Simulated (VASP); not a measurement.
# Gap, carriers and strain in Be2C (Fm-3m), part 6 of 7

Aim: the gap of Be2C, the masses at its band edges and their response to strain. The start is a cell from a database of measured crystal structures.

VASP 6.6.1, plane waves and PAW; the level of theory is named at each step.

So far, least gap on mesh and path (eV): step 3 (bands on a dense mesh) 1.18; step 6 (bands on the mesh of the strain series) 1.18; step 8 (bands of the strained cell, strain hydrostatic -0.5 %) 1.18; step 10 (bands of the strained cell, strain hydrostatic 0.5 %) 1.17; step 12 (bands of the strained cell, strain along x -0.5 %) 1.10.

The database entry behind the starting cell differs from later determinations by our own check (0.1 to 0.3 % short, probably kX units), so it need not match the best structure at ambient conditions.

## (13) Strained cell, atoms relaxed, strain along x 0.5 %

Level of this step: LDA; plane waves and PAW (Be, C) (VASP).

Contents of INCAR:

```
SYSTEM = Be2C
PREC = Accurate
ENCUT = 520
EDIFF = 1E-06
NELM = 100
ISMEAR = 0
SIGMA = 0.02
LREAL = .FALSE.
ALGO = Normal
GGA = CA
NBANDS = 10
LORBIT = 11
LWAVE = .FALSE.
LCHARG = .FALSE.
KPAR = 4
IBRION = 2
NSW = 30
ISIF = 2
EDIFFG = -0.003
```

Contents of POSCAR:

```
Be2C
1.0
    0.0000000000      2.1650000000      2.1650000000
    2.1758250000      0.0000000000      2.1650000000
    2.1758250000      2.1650000000      0.0000000000
Be C
2 1
Direct
    0.2500000000      0.2500000000      0.2500000000
    0.7500000000      0.7500000000      0.7500000000
    0.0000000000      0.0000000000      0.0000000000
```

Contents of KPOINTS:

```
Automatic mesh
0
Gamma
12 12 12
0 0 0
```

The projector-augmented-wave data sets are Be and C (LDA family, release 64).

Command:

```
> mpirun -np 4 vasp_std
```

What it wrote:

```text
[... set-up lines as in an earlier step ...]
 entering main loop
       N       E                     dE             d eps       ncg     rms          rms(c)
DAV:   1    -0.103604433151E+00   -0.10360E+00   -0.40171E+03  3260   0.729E+02
DAV:   2    -0.199896948844E+02   -0.19886E+02   -0.18717E+02  4356   0.109E+02
DAV:   3    -0.205817270289E+02   -0.59203E+00   -0.59044E+00  4142   0.163E+01
DAV:   4    -0.205838934599E+02   -0.21664E-02   -0.21660E-02  3872   0.103E+00
[...]
DAV:   9    -0.194043304624E+02    0.25618E-03   -0.62296E-04  3744   0.152E-01    0.106E-01
DAV:  10    -0.194043281627E+02    0.22998E-05   -0.87527E-05  4172   0.652E-02    0.644E-03
DAV:  11    -0.194043274024E+02    0.76025E-06   -0.41602E-06  3714   0.122E-02
   1 F= -.19404327E+02 E0= -.19404327E+02  d E =-.194043E+02
[...]
reached required accuracy - stopping structural energy minimisation
```

Run time: 3.2 s. Hardware: 4 MPI ranks of Intel Xeon 6975P-C (Granite Rapids), shared host; peak memory 0.52 GiB; 10 s of CPU time.

Parts of OUTCAR (step 13):

```text
  Total       -1.3783734     -1.0293867     -1.0293867     -0.0000000      0.0000000     -0.0000000
  in kB     -108.2698962    -80.8573251    -80.8573251     -0.0000000      0.0000000     -0.0000000
  external PRESSURE =     -89.9948488 kB  Pullay stress =       0.0000000 kB

 POSITION                                       TOTAL-FORCE (eV/Angst)
 -----------------------------------------------------------------------------------
      1.08791      1.08250      1.08250        -0.000000      0.000000      0.000000
      3.26374      3.24750      3.24750         0.000000     -0.000000     -0.000000
      0.00000      0.00000      0.00000        -0.000000     -0.000000     -0.000000
 -----------------------------------------------------------------------------------
    total drift:                               -0.000000     -0.000000      0.000000

  FREE ENERGIE OF THE ION-ELECTRON SYSTEM (eV)
  ---------------------------------------------------
  free  energy   TOTEN  =       -19.4043274024 eV

  energy  without entropy=      -19.4043274024  energy(sigma->0) =      -19.40432740

[... 2 parts as in an earlier step ...]

[... 2 further parts left out ...]
[key lines of the parts left out:]
E-fermi :   7.5726
```

The forces vanish from the start, and no atom moves.

## (14) Bands of the strained cell, strain along x 0.5 %

Changes to INCAR since step 13:

```diff
@@ -10,3 +10,3 @@
 GGA = CA
-NBANDS = 10
+NBANDS = 17
 LORBIT = 11
@@ -15,5 +15,2 @@
 KPAR = 4
-IBRION = 2
-NSW = 30
 ISIF = 2
-EDIFFG = -0.003
```

POSCAR is that of step 13.

KPOINTS is that of step 13.

Contents of KPOINTS_OPT:

```
Line mode
16
Line-mode
Reciprocal
  0.00000000   0.00000000   0.00000000 GAMMA
  0.50000000   0.00000000   0.50000000 X

  0.50000000   0.00000000   0.50000000 X
  0.25248137  -0.24751863   0.50000000 Y

  0.25248137  -0.24751863   0.50000000 Y
  0.00000000  -0.37375931   0.37375931 S

  0.00000000  -0.37375931   0.37375931 S
  0.00000000   0.00000000   0.00000000 GAMMA

  0.00000000   0.00000000   0.00000000 GAMMA
  0.00000000   0.50000000   0.50000000 Z

  0.00000000   0.50000000   0.50000000 Z
  0.00000000   0.37375931   0.62624069 S1

  0.00000000   0.37375931   0.62624069 S1
  0.00000000   0.00000000   0.50000000 N

  0.00000000   0.00000000   0.50000000 N
  0.50000000   0.25000000   0.75000000 P

  0.50000000   0.25000000   0.75000000 P
  0.25248137   0.50000000   0.75248137 Y1

  0.25248137   0.50000000   0.75248137 Y1
  0.00000000   0.50000000   0.50000000 Z

  0.50000000   0.00000000   0.50000000 X
  0.50000000   0.25000000   0.75000000 P
```

Command:

```
> mpirun -np 4 vasp_std
```

What it wrote:

```text
[... set-up lines as in an earlier step ...]
 entering main loop
       N       E                     dE             d eps       ncg     rms          rms(c)
DAV:   1     0.343534991933E+00    0.34353E+00   -0.36632E+03  5550   0.427E+02
DAV:   2    -0.201209562439E+02   -0.20464E+02   -0.19503E+02  7516   0.921E+01
DAV:   3    -0.205831957790E+02   -0.46224E+00   -0.46059E+00  6336   0.100E+01
DAV:   4    -0.205838975222E+02   -0.70174E-03   -0.70170E-03  7228   0.475E-01
[...]
DAV:   9    -0.194043419473E+02    0.49687E-03   -0.77071E-04  6688   0.126E-01    0.126E-01
DAV:  10    -0.194043277723E+02    0.14175E-04   -0.10372E-04  6407   0.476E-02    0.508E-03
DAV:  11    -0.194043274230E+02    0.34929E-06   -0.15447E-06  5726   0.640E-03
   1 F= -.19404327E+02 E0= -.19404327E+02  d E =-.250381E-58
 Start KPOINTS_OPT (optional k-point list driver)
k-point batch [1-163\176]
       N       E                     dE             ncg
DAV:   1     0.436986125623E+04   -0.47167E+05     5558
DAV:   2     0.131367741235E+04   -0.30562E+04     7363
DAV:   3     0.125036869951E+04   -0.63309E+02     6453
DAV:   4     0.125029020139E+04   -0.78498E-01     7635
DAV:   5     0.125029011537E+04   -0.86025E-04     6878
DAV:   6     0.125029011523E+04   -0.14044E-06     6607
k-point batch [164-176\176]
       N       E                     dE             ncg
DAV:   1     0.521733185362E+05   -0.52372E+04      442
DAV:   2     0.519323573683E+05   -0.24096E+03      568
DAV:   3     0.519281303791E+05   -0.42270E+01      554
DAV:   4     0.519281258746E+05   -0.45045E-02      603
DAV:   5     0.519281258703E+05   -0.42532E-05      598
DAV:   6     0.519281258703E+05   -0.49768E-08      563
```

Elapsed: 8.2 s, on 4 MPI ranks; peak memory 0.7 GiB.

From OUTCAR (step 14):

```text
  Total       -1.3794355     -1.0304528     -1.0304528     -0.0000000      0.0000000     -0.0000000
  in kB     -108.3533210    -80.9410639    -80.9410639     -0.0000000      0.0000000     -0.0000000
  external PRESSURE =     -90.0784829 kB  Pullay stress =       0.0000000 kB

 POSITION                                       TOTAL-FORCE (eV/Angst)
 -----------------------------------------------------------------------------------
      1.08791      1.08250      1.08250         0.000000     -0.000000     -0.000000
      3.26374      3.24750      3.24750        -0.000000      0.000000      0.000000
      0.00000      0.00000      0.00000         0.000000      0.000000     -0.000000
 -----------------------------------------------------------------------------------
    total drift:                               -0.000000      0.000000     -0.000000

  FREE ENERGIE OF THE ION-ELECTRON SYSTEM (eV)
  ---------------------------------------------------
  free  energy   TOTEN  =       -19.4043274230 eV

  energy  without entropy=      -19.4043274230  energy(sigma->0) =      -19.40432742

[... 2 parts as in an earlier step ...]

[... 1 further part left out ...]
[key lines of the parts left out:]
E-fermi :   7.7119
```

Within 0.02 Å the cell has space group Fm-3m; at a tight tolerance a small distortion makes it I4/mmm.

The electronic bands at the labelled points (eV, zero at the valence-band top; v1 is the highest filled band, c1 the lowest empty one):

```
          point     v3     v2     v1    c1    c2     c3     c4
              Γ  -0.04   0.00   0.00  3.98  3.98   4.05   6.79
0.47 of the way  -2.94  -2.91  -2.78  4.47  4.72   7.87   8.01
              X  -6.67  -4.76  -4.74  1.14  5.72  12.94  13.11
0.47 of the way  -6.48  -5.49  -5.09  2.68  6.61  11.37  13.21
              Y  -6.26  -5.88  -5.84  5.66  8.12   9.37   9.59
0.53 of the way  -6.68  -6.17  -4.62  4.31  8.49   9.50  11.09
              S  -6.84  -6.25  -3.95  3.36  8.36  11.38  11.38
0.47 of the way  -5.35  -3.86  -1.25  5.77  6.37   7.79   8.35
              Γ  -0.04   0.00   0.00  3.98  3.98   4.05   6.79
0.53 of the way  -3.45  -3.30  -3.30  3.72  4.98   8.67   8.67
              Z  -6.73  -4.70  -4.70  1.21  5.81  13.01  13.01
0.47 of the way  -6.63  -5.44  -4.53  1.98  6.32  12.57  12.59
             S1  -6.84  -6.25  -3.95  3.36  8.36  11.38  11.38
0.47 of the way  -8.10  -4.08  -2.90  4.43  7.41   8.82  10.45
              N  -8.67  -1.88  -1.82  4.87  4.93   7.05   9.67
0.47 of the way  -8.08  -3.88  -3.24  5.03  6.33   9.41  10.49
              P  -6.27  -5.84  -5.84  5.60  7.96   9.38   9.38
0.53 of the way  -6.82  -6.21  -4.04  3.27  8.18  11.25  11.58
             Y1  -6.26  -5.88  -5.84  5.66  8.12   9.37   9.59
0.53 of the way  -6.53  -5.48  -5.04  2.81  6.73  11.22  13.16
              Z  -6.73  -4.70  -4.70  1.21  5.81  13.01  13.01
      jump to X  -6.67  -4.76  -4.74  1.14  5.72  12.94  13.11
0.53 of the way  -6.42  -5.67  -5.15  3.09  6.87  10.71  12.64
              P  -6.27  -5.84  -5.84  5.60  7.96   9.38   9.38
```

Of the projections kept (Be, C), the largest for each band there; the rest of the weight can lie on other orbitals:

```
point       v3       v2       v1       c1       c2       c3       c4
    Γ   C 0.88   C 0.89   C 0.89  Be 1.00  Be 1.00  Be 1.00   C 0.75
    X  Be 0.63  Be 0.58  Be 0.58  Be 0.52  Be 1.00   C 0.59   C 0.59
    Y  Be 0.68  Be 0.61  Be 0.61   C 0.95  Be 0.68  Be 0.94  Be 0.94
    S  Be 0.67  Be 0.62  Be 0.55  Be 0.59  Be 0.86  Be 0.50   C 0.56
    Γ   C 0.88   C 0.89   C 0.89  Be 1.00  Be 1.00  Be 1.00   C 0.75
    Z  Be 0.63  Be 0.58  Be 0.58  Be 0.51  Be 1.00   C 0.58   C 0.58
```

The electronic bands as a text plot (rows in eV, shown from -8.0 to 6.5 only; labels by their first letter):

```
    6.2 |  +     +         ++          +    +   +           + +
    5.6 |     +++   +     +++    +  +++      + +  ++     +   +
    5.0 | + ++       +   +  ++    ++         +++++  +   +       +
    4.4 |++++      +    +    ++ +++        ++        +    +
    3.8 |+            +        +   +      +            +       +
    3.2 |    +         +                 +            +
    2.6 |         +                 +                      +
    2.0 |     +                      +  +                     +
    1.4 |      +++                    ++                    ++
    0.7 |
    0.1 |*                   ***
   -0.5 |**                 * * *
   -1.1 | *                * **  *
   -1.7 |  *              *  *   *            *
   -2.3 |  *             *  *     *         ** *
   -2.9 |   *               *              *    *
   -3.5 |    *          *  *       *      * *   **
   -4.1 |    **       **  *         *    *       *    *
   -4.7 |      ***         *        *****  *      *  * *   ****
   -5.3 |     *   ** *   *                        * *   * **  **
   -5.9 |          ***  * *          *  * *        *** ****    **
   -6.5 |      *********              ****         **************
   -7.1 |              ***                *       *   *
   -7.7 |                                  *     *
         Γ      X   Y  S       Γ       Z S    N    P     Y  Z|X P
```

## (15) Deformation of the gap

This step: gap under strain, LDA; plane waves and PAW (VASP 6.6.1).

The slopes are differences of the gaps above.

This step runs nothing: it gathers the runs above.

Linear strain along the axis, or along all three, without spin-orbit coupling; gaps are the least on mesh and path; a direction without two finished runs is left out; the two slopes differ by curvature, or where strain splits an edge or moves it to another point. Gap under strain:

```
     strain  gap at -0.5 % (eV)  gap unstrained (eV)  gap at +0.5 % (eV)  slope under compression (eV per unit strain)  slope under tension (eV per unit strain)
hydrostatic               1.184                1.176               1.169                                         -1.52                                     -1.52
    along x               1.104                1.176               1.137                                         14.42                                      -7.9
```

## (16) Orbitals for bands with HSE06

This step: PBE; plane waves and PAW (Be, C) (VASP 6.6.1).

The hybrid starts from PBE orbitals, which saves many expensive cycles.

Contents of INCAR:

```
SYSTEM = Be2C
PREC = Accurate
ENCUT = 520
EDIFF = 1E-05
NELM = 100
ISMEAR = 0
SIGMA = 0.02
LREAL = .FALSE.
ALGO = Normal
GGA = PE
NBANDS = 10
LORBIT = 11
LWAVE = .TRUE.
LCHARG = .FALSE.
KPAR = 4
```

Contents of POSCAR:

```
Be2C
1.0
    0.0000000000      2.1650000000      2.1650000000
    2.1650000000      0.0000000000      2.1650000000
    2.1650000000      2.1650000000      0.0000000000
Be C
2 1
Direct
    0.2500000000      0.2500000000      0.2500000000
    0.7500000000      0.7500000000      0.7500000000
    0.0000000000      0.0000000000      0.0000000000
```

Contents of KPOINTS:

```
Automatic mesh
0
Gamma
6 6 6
0 0 0
```

Command:

```
> mpirun -np 4 vasp_std
```

What it wrote:

```text
[banner, memory and clock lines left out]
running    4 mpi-ranks, on    1 nodes
 distrk:  each k-point on    1 cores,    4 groups
 distr:  one band on    1 cores,    1 groups

 POSCAR found type information on POSCAR BeC
 POSCAR found :  2 types and       3 ions
|                                                                             |
|               ----> ADVICE to this user running VASP <----                  |
|                                                                             |
|     You enforced a specific xc type in the INCAR file but a different       |
|     [... a line on the potential file left out ...]
|     I HOPE YOU KNOW WHAT YOU ARE DOING!                                     |
|                                                                             |

 LDA part: xc-table for (Slater+PW92), standard interpolation
 POSCAR, INCAR and KPOINTS ok, starting setup
 FFT: planning ... GRIDC
 FFT: planning ... GRID_SOFT
 FFT: planning ... GRID
 WAVECAR not read
 entering main loop
       N       E                     dE             d eps       ncg     rms          rms(c)
DAV:   1    -0.351989032816E+00   -0.35199E+00   -0.43402E+03   320   0.752E+02
DAV:   2    -0.180478210219E+02   -0.17696E+02   -0.16785E+02   438   0.105E+02
DAV:   3    -0.185728067523E+02   -0.52499E+00   -0.52328E+00   418   0.156E+01
DAV:   4    -0.185745575699E+02   -0.17508E-02   -0.17501E-02   372   0.944E-01
DAV:   5    -0.185745616004E+02   -0.40306E-05   -0.40305E-05   396   0.428E-02    0.550E+00
DAV:   6    -0.174800887574E+02    0.10945E+01   -0.32780E+00   328   0.937E+00    0.220E+00
DAV:   7    -0.174265199288E+02    0.53569E-01   -0.19808E-01   404   0.304E+00    0.131E+00
DAV:   8    -0.174168206344E+02    0.96993E-02   -0.11666E-02   328   0.109E+00    0.234E-01
DAV:   9    -0.174165705350E+02    0.25010E-03   -0.47459E-04   364   0.132E-01    0.124E-01
DAV:  10    -0.174165901997E+02   -0.19665E-04   -0.17781E-04   350   0.894E-02    0.113E-02
DAV:  11    -0.174165905603E+02   -0.36062E-06   -0.19920E-05   330   0.254E-02
   1 F= -.17416591E+02 E0= -.17416591E+02  d E =-.585506E-27
 writing wavefunctions
```

Wall time 1.6 s (4 MPI ranks); peak memory 0.46 GiB; 4.2 s of CPU time.

From OUTCAR (step 16):

```text
   k-points           NKPTS =     16   k-points in BZ     NKDIM =     16   number of bands    NBANDS=     10

   NELECT =       8.0000    total number of electrons

 E-fermi :   7.8757

 k-point     1 :       0.0000    0.0000    0.0000
  band No.  band energies     occupation
      1      -7.2980      2.00000
      2       7.7288      2.00000
      3       7.7288      2.00000
      4       7.7288      2.00000
      5      11.8553      0.00000
      6      11.8553      0.00000
      7      11.8553      0.00000
      8      14.4662      0.00000
      9      20.8801      0.00000
    ...

  Total       -0.0864408     -0.0864408     -0.0864408      0.0000000      0.0000000     -0.0000000
  in kB       -6.8237871     -6.8237871     -6.8237871      0.0000000      0.0000000     -0.0000000
  external PRESSURE =      -6.8237871 kB  Pullay stress =       0.0000000 kB

 POSITION                                       TOTAL-FORCE (eV/Angst)
 -----------------------------------------------------------------------------------
      1.08250      1.08250      1.08250        -0.000000     -0.000000     -0.000000
      3.24750      3.24750      3.24750         0.000000      0.000000     -0.000000
      0.00000      0.00000      0.00000         0.000000      0.000000      0.000000
 -----------------------------------------------------------------------------------
    total drift:                               -0.000000     -0.000000      0.000000

  FREE ENERGIE OF THE ION-ELECTRON SYSTEM (eV)
  ---------------------------------------------------
  free  energy   TOTEN  =       -17.4165905603 eV

  energy  without entropy=      -17.4165905603  energy(sigma->0) =      -17.41659056

[... 6 parts as in an earlier step ...]

[... 10 further parts left out ...]
```

The PAW data sets were made with LDA, a small mismatch for this functional.

A gap read on the k-mesh alone can miss the band edges.

Numbers from this step:

```
bands                          : 10
irreducible k-points           : 16
symmetry operations            : 48
free energy (TOTEN)            : -17.42 eV
Fermi energy                   : 7.876 eV
pressure                       : -0.6824 GPa
gap on the k-mesh              : 1.153 eV
least direct gap on the k-mesh : 4.127 eV
```

At this level the gap is 1.15 eV on the k-mesh of the self-consistent run, which can miss the band edges.

(Continued in part 7 of 7.)

[Lines on the potential files, build, host, timing and source positions are cut from VASP's logs without a mark.]

[Logs are printed without paths, hosts, clocks, repeated set-up lines and the standing remarks that a program may print on its own settings, such as how far it seeks lower states.]

[Hosts, paths, dates, database ids (printed as entryN), source tags and the programs' standing remarks are cut or masked in the printed files.]

[In band tables of VASP the shares of atoms and orbitals are scaled to a sum of 1 inside the atoms' spheres.]

[Gaps and slopes under strain along one axis are those of the sampled path and mesh points; where strain splits equal valleys, another of them can be the edge.]
